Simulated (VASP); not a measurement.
# RbBH4 (F-43m) in VASP: a series of runs

The runs below take RbBH4 through single point, relaxation of cell and atoms, with BLYP+D3(BJ), PBEsol, PBEsol+D3(BJ).

All numbers are computed with VASP 6.6.1; they aren't measurements. Logs are shortened: lines on timing, memory, paths and dates and some standing lists are left out, and cuts for length are marked.

### 1 The cell of the first run

It takes space group F-43m (No. 216, cubic). The conventional cell has a = 6.851 Å, b = 6.851 Å, c = 6.851 Å, α = 90.00°, β = 90.00°, γ = 90.00°. Within 3.8 Å of Rb (site symmetry -43m) lie 12 H at 2.90 Å and 6 B at 3.43 Å. B (site symmetry -43m) has 4 H at 1.22 Å within 1.6 Å. Within 1.6 Å of H (site symmetry 3m) lie 1 B at 1.22 Å.

### 2 Single point, BLYP+D3(BJ)

INCAR

```
SYSTEM = RbBH4
AGGAC    = 1.0          
AGGAX    = 1.0          
ALDAC    = 0.0          
ALDAX    = 1.0          
ALGO     = Normal         ! electronic algorithm
EDIFF    = 1E-6           ! SCF threshold, eV
ENCUT    = 520            ! plane-wave cutoff, eV
GGA      = B5             ! functional
ISIF     = 2              ! what is computed and relaxed
ISMEAR   = 0              ! smearing method
IVDW     = 12             ! dispersion correction
LASPH    = .True.         ! aspherical terms in the spheres
LCHARG   = .False.        ! write CHGCAR
LREAL    = .False.        ! projectors in reciprocal space
LWAVE    = .False.        ! write WAVECAR
NBANDS   = 17             ! bands
NELM     = 100            ! most SCF steps
PREC     = Accurate       ! precision mode
SIGMA    = 0.01           ! smearing width, eV
VDW_A1   = 0.4298       
VDW_A2   = 4.2359       
VDW_S6   = 1.0          
VDW_S8   = 2.6996
```

KPOINTS

```
k-points
0
Gamma
  6 6 6
  0 0 0
```

POSCAR

```
RbBH4
1.0
    4.8445971651      0.0000000000      0.0000000000
    2.4222985826      4.1955442161      0.0000000000
    2.4222985826      1.3985147387      3.9555970213
Rb B H
1 1 4
Direct
    0.0000000000      0.0000000000      0.0000000000
    0.5000000000      0.5000000000      0.5000000000
    0.6027781737      0.6027781737      0.6027781737
    0.1916654790      0.6027781737      0.6027781737
    0.6027781737      0.6027781737      0.1916654790
    0.6027781737      0.1916654790      0.6027781737
```

Potentials or basis: VASP PAW PBE potentials, release 64 (Rb_sv, B, H).

Launch:

```bash
> cat potpaw_PBE.64/Rb_sv/POTCAR potpaw_PBE.64/B/POTCAR potpaw_PBE.64/H/POTCAR > POTCAR
> mpirun -np 1 vasp_std > vasp.out
```

OUTCAR:

```text
SYSTEM = RbBH4
   EDIFF = 1E-6
   ENCUT = 520
   GGA = B5
   ISIF = 2
   ISMEAR = 0
   IVDW = 12
   LASPH = .True.
   LREAL = .False.
   NELM = 100
   PREC = Accurate
 IVDW          = 12

 ion  position               nearest neighbor table
   1  0.000  0.000  0.000-   5 2.90   6 2.90   4 2.90   3 2.90   3 2.90   3 2.90   5 2.90   6 2.90
                             5 2.90   6 2.90   4 2.90   4 2.90   2 3.43   2 3.43   2 3.43   2 3.43
   2  0.500  0.500  0.500-   4 1.22   6 1.22   5 1.22   3 1.22   1 3.43   1 3.43   1 3.43   1 3.43
                             1 3.43   1 3.43
   3  0.603  0.603  0.603-   2 1.22   1 2.90   1 2.90   1 2.90
   4  0.192  0.603  0.603-   2 1.22   1 2.90   1 2.90   1 2.90
   5  0.603  0.603  0.192-   2 1.22   1 2.90   1 2.90   1 2.90
   6  0.603  0.192  0.603-   2 1.22   1 2.90   1 2.90   1 2.90

  LATTYP: Found a face centered cubic cell.
 ALAT       =     6.8512950152

  Lattice vectors:

 A1 = (   4.8445971651,   0.0000000000,   0.0000000000)
 A2 = (   2.4222985826,   4.1955442161,   0.0000000000)
 A3 = (   2.4222985826,   1.3985147387,   3.9555970213)

Analysis of symmetry for initial positions (statically):
=====================================================================
 Subroutine PRICEL returns:
 Original cell was already a primitive cell.

 Routine SETGRP: Setting up the symmetry group for a
 face centered cubic supercell.

 Subroutine GETGRP returns: Found 24 space group operations
 (whereof 24 operations were pure point group operations)
 out of a pool of 48 trial point group operations.

The static configuration has the point symmetry T_d .

Analysis of symmetry for dynamics (positions and initial velocities):
=====================================================================
 Subroutine PRICEL returns:
 Original cell was already a primitive cell.

 Routine SETGRP: Setting up the symmetry group for a
 face centered cubic supercell.

 Subroutine GETGRP returns: Found 24 space group operations
 (whereof 24 operations were pure point group operations)
 out of a pool of 48 trial point group operations.

The dynamic configuration has the point symmetry T_d .

 Subroutine INISYM returns: Found 24 space group operations
 (whereof 24 operations are pure point group operations),
 and found     1 'primitive' translations

----------------------------------------------------------------------------------------

                                     Primitive cell

  volume of cell :      80.4004

  direct lattice vectors                    reciprocal lattice vectors
     4.844597165  0.000000000  0.000000000     0.206415511 -0.119174051 -0.084268780
     2.422298583  4.195544216  0.000000000     0.000000000  0.238348102 -0.084268780
     2.422298583  1.398514739  3.955597021     0.000000000  0.000000000  0.252806339

  length of vectors
     4.844597165  4.844597165  4.844597165     0.252806339  0.252806339  0.252806339

  position of ions in fractional coordinates (direct lattice)
     0.000000000  0.000000000  0.000000000
     0.500000000  0.500000000  0.500000000
     0.602778174  0.602778174  0.602778174
     0.191665479  0.602778174  0.602778174
     0.602778174  0.602778174  0.191665479
     0.602778174  0.191665479  0.602778174

  ion indices of the primitive-cell ions
   primitive index   ion index
                 1           1
                 2           2
                 3           3
                 4           4
                 5           5
                 6           6

----------------------------------------------------------------------------------------

 KPOINTS: k-points

Automatic generation of k-mesh.
 Grid dimensions read from file:
 generate k-points for:    6    6    6

 Generating k-lattice:

  Cartesian coordinates                     Fractional coordinates (reciprocal lattice)
     0.034402585 -0.019862342 -0.014044797     0.166666667 -0.000000000 -0.000000000
     0.000000000  0.039724684 -0.014044797     0.000000000  0.166666667  0.000000000
     0.000000000  0.000000000  0.042134390     0.000000000  0.000000000  0.166666667

  Length of vectors
     0.042134390  0.042134390  0.042134390

  Shift w.r.t. Gamma in fractional coordinates (k-lattice)
     0.000000000  0.000000000  0.000000000

 Subroutine IBZKPT returns following result:
 ===========================================

 Found     16 irreducible k-points:

 Following reciprocal coordinates:
            Coordinates               Weight
  0.000000  0.000000  0.000000      1.000000
  0.166667  0.000000  0.000000      8.000000
  0.333333 -0.000000 -0.000000      8.000000
  0.500000  0.000000  0.000000      4.000000
  0.166667  0.166667 -0.000000      6.000000
  0.333333  0.166667 -0.000000     24.000000
[... 8 lines left out ...]
 -0.333333  0.333333  0.166667     24.000000
 -0.333333  0.500000  0.166667     12.000000
   k-points           NKPTS =     16   k-points in BZ     NKDIM =     16   number of bands    NBANDS=     17
   number of dos      NEDOS =    301   number of ions     NIONS =      6
   total plane-waves  NPLWV =  46656
   dimension x,y,z NGX =    36 NGY =   36 NGZ =   36
   dimension x,y,z NGXF=    72 NGYF=   72 NGZF=   72
   ions per type =               1   1   4
   NGX,Y,Z   is equivalent  to a cutoff of  12.35, 12.35, 12.35 a.u.
   NGXF,Y,Z  is equivalent  to a cutoff of  24.71, 24.71, 24.71 a.u.
 SYSTEM =  RbBH4
   PREC   = accura    normal or accurate (medium, high low for compatibility)
   ISTART =      0    job   : 0-new  1-cont  2-samecut
   ICHARG =      2    charge: 1-file 2-atom 10-const
   ISPIN  =      1    spin polarized calculation?
   LNONCOLLINEAR =      F non collinear calculations
   LSORBIT =      F    spin-orbit coupling
   LASPH  =      T    aspherical Exc in radial PAW
   ENCUT  =  520.0 eV  38.22 Ry    6.18 a.u.   9.01  9.01  9.01*2*pi/ulx,y,z
   NELM   =    100;   NELMIN=  2; NELMDL= -5     # of ELM steps
   EDIFF  = 0.1E-05   stopping-criterion for ELM
   LREAL  =      F    real-space projection
   EDIFFG = 0.1E-04   stopping-criterion for IOM
   NSW    =      0    number of steps for IOM
   IBRION =     -1    ionic relax: 0-MD 1-quasi-New 2-CG
   NFREE  =      0    steps in history (QN), initial steepest desc. (CG)
   ISIF   =      2    stress and relaxation
   ISYM   =      2    0-nonsym 1-usesym 2-fastsym
   POTIM  = 0.5000    time-step for ionic-motion
   TEBEG  =    0.0;   TEEND  =   0.0 temperature during run
   PSTRESS=    0.0 pullay stress
   NELECT =      16.0000    total number of electrons
   NUPDOWN=      -1.0000    fix difference up-down
   EMIN   =  10.00;   EMAX   =-10.00  energy-range for DOS
   EFERMI =   0.00;   METHOD = LEGACY
   ISMEAR =     0;   SIGMA  =   0.01  broadening in eV -4-tet -1-fermi 0-gaus
   EFERMI_NEDOS =   21; number of points for ismear=-14 and -15
   IALGO  =     38    algorithm
   IMIX   =      4    mixing-type and parameters
     AMIX     =   0.40;   BMIX     =  1.00
     AMIX_MAG =   1.60;   BMIX_MAG =  1.00
  volume/ion in A,a.u.               =      13.40        90.43
  Fermi-wavevector in a.u.,A,eV,Ry     =   0.955789  1.806180 12.429373  0.913533
  Thomas-Fermi vector in A             =   2.084659
   LORBIT       =      0    0 simple, 1 ext, 2 COOP (PROOUT), +10 PAW based schemes
   GGA     = B5    functional components
   LHFCALC =     F    Hartree Fock is set to
   AEXX    =    0.0000 exact exchange contribution
   IVDW    =    12    specifies the selected vdW correction
   LEPSILON=     F    determine dielectric tensor
   LRPA    =     F    only Hartree local field effects (RPA)
 non-spin polarized calculation
 Gauss-broadening in eV      SIGMA  =   0.01
  energy-cutoff  :      520.00
  volume of cell :       80.40
 maximum number of plane-waves:      2200
   NGX = 17   NGY = 17   NGZ = 17

 number of electron      15.9999999 magnetization

 Free energy of the ion-electron system (eV)
  ---------------------------------------------------
  ext. energy  EPLUGINS =         0.00000000
  ---------------------------------------------------
  free energy    TOTEN  =       -22.94382292 eV

  energy without entropy =      -22.94382292  energy(sigma->0) =      -22.94382292

 E-fermi :  -3.1167     XC(G=0):  -7.0258

 val. band max:       -3.1646001432   @ k =   0.0000   0.0000   0.0000
 cond. band min:       3.0143817457   @ k =   0.5000   0.5000   0.0000
 fundamental gap:      6.1789818889
 Fermi energy:        -3.1167318687

 k-point     1 :       0.0000    0.0000    0.0000
  band No.  band energies     occupation
      1     -26.6208      2.00000
      2     -10.7334      2.00000
      3     -10.7334      2.00000
      4     -10.7334      2.00000
      5      -8.8068      2.00000
      6      -3.1646      2.00000
[... 9 lines left out ...]
     16      11.7950      0.00000
     17      11.7950      0.00000

 k-point     2 :       0.1667    0.0000    0.0000
  band No.  band energies     occupation
      1     -26.6185      2.00000
      2     -10.8541      2.00000
      3     -10.7366      2.00000
      4     -10.7366      2.00000
      5      -8.6035      2.00000
      6      -3.4423      2.00000
[... 9 lines left out ...]
     16      10.4873      0.00000
     17      11.0429      0.00000

 k-point     3 :       0.3333   -0.0000   -0.0000
  band No.  band energies     occupation
      1     -26.6139      2.00000
      2     -11.0514      2.00000
      3     -10.7430      2.00000
      4     -10.7430      2.00000
      5      -8.2174      2.00000
      6      -3.9730      2.00000
[... 232 lines left out ...]
 k-point    15 :      -0.3333    0.3333    0.1667
  band No.  band energies     occupation
      1     -26.6094      2.00000
      2     -10.9948      2.00000
      3     -10.8492      2.00000
      4     -10.7972      2.00000
      5      -8.1883      2.00000
      6      -3.9821      2.00000
[... 9 lines left out ...]
     16       9.0547      0.00000
     17       9.7513      0.00000

 k-point    16 :      -0.3333    0.5000    0.1667
  band No.  band energies     occupation
      1     -26.6086      2.00000
      2     -10.9208      2.00000
      3     -10.8609      2.00000
      4     -10.8467      2.00000
      5      -8.2893      2.00000
      6      -3.8806      2.00000
[... 9 lines left out ...]
     16       9.2252      0.00000
     17       9.5231      0.00000

------------------------ aborting loop because EDIFF is reached ----------------------------------------

 Edisp (eV)   -1.09474

 E8    (eV) :    -0.7815

  FORCE on cell =-STRESS in cart. coord.  units (eV):
  Direction    XX          YY          ZZ          XY          YZ          ZX
  --------------------------------------------------------------------------------------
  -------------------------------------------------------------------------------------
  Total      -0.02376    -0.02376    -0.02376    -0.00000     0.00000    -0.00000
  in kB      -0.47341    -0.47341    -0.47341    -0.00000     0.00000    -0.00000
  external pressure =       -0.47 kB  Pullay stress =        0.00 kB

 VOLUME and BASIS-vectors are now :
 -----------------------------------------------------------------------------
  energy-cutoff  :      520.00
  volume of cell :       80.40
      direct lattice vectors                 reciprocal lattice vectors
     4.844597165  0.000000000  0.000000000     0.206415511 -0.119174051 -0.084268780
     2.422298583  4.195544216  0.000000000     0.000000000  0.238348102 -0.084268780
     2.422298583  1.398514739  3.955597021     0.000000000  0.000000000  0.252806339

 POSITION                                       TOTAL-FORCE (eV/Angst)
 -----------------------------------------------------------------------------------
      0.00000      0.00000      0.00000        -0.000000      0.000000      0.000000
      4.84460      2.79703      1.97780        -0.000000     -0.000000     -0.000000
      5.84043      3.37198      2.38435         0.017469      0.010086      0.007132
      3.84876      3.37198      2.38435        -0.017469      0.010086      0.007132
      4.84460      2.79703      0.75815        -0.000000     -0.000000     -0.021395
      4.84460      1.64714      2.38435        -0.000000     -0.020171      0.007132
 -----------------------------------------------------------------------------------
    total drift:                               -0.000001     -0.000000     -0.000000

  FREE ENERGIE OF THE ION-ELECTRON SYSTEM (eV)
  ---------------------------------------------------
  free  energy   TOTEN  =       -24.0385638853 eV

  energy  without entropy=      -24.0385638853  energy(sigma->0) =      -24.03856389
```

It took 1.7 min on 1 thread of Intel Xeon 8259CL, shared host; peak memory 0.19 GiB.

Results:

* Free energy: -24.0386 eV
* Pressure: 0.0 GPa
* Largest force: 0.021 eV/Å
* Band gap on the k mesh: 6.18 eV (least direct gap 6.27 eV)
* Dispersion energy per atom: -0.182 eV

Forces on the atoms (eV/Å):
```
Rb   0.000  0.000  0.000
B    0.000  0.000  0.000
H    0.017  0.010  0.007
H   -0.017  0.010  0.007
H    0.000  0.000 -0.021
H    0.000 -0.020  0.007
```

Levels at points of the mesh, in eV from the valence-band top:
| k point | band 6 | band 7 | band 8 | band 9 | band 10 | band 11 |
| --- | --- | --- | --- | --- | --- | --- |
| (0.00, 0.00, 0.00) | 0.00 | 0.00 | 0.00 | 6.59 | 7.78 | 7.78 |
| (0.50, 0.00, 0.00) | -1.07 | -0.25 | -0.25 | 7.55 | 8.68 | 9.97 |
| (0.50, 0.50, 0.00) | -0.71 | -0.09 | -0.09 | 6.18 | 8.66 | 10.18 |

Caveat: the PAW data sets were made with another functional, which shifts forces and pressure a little.

(Part 1 of 2 ends here.)
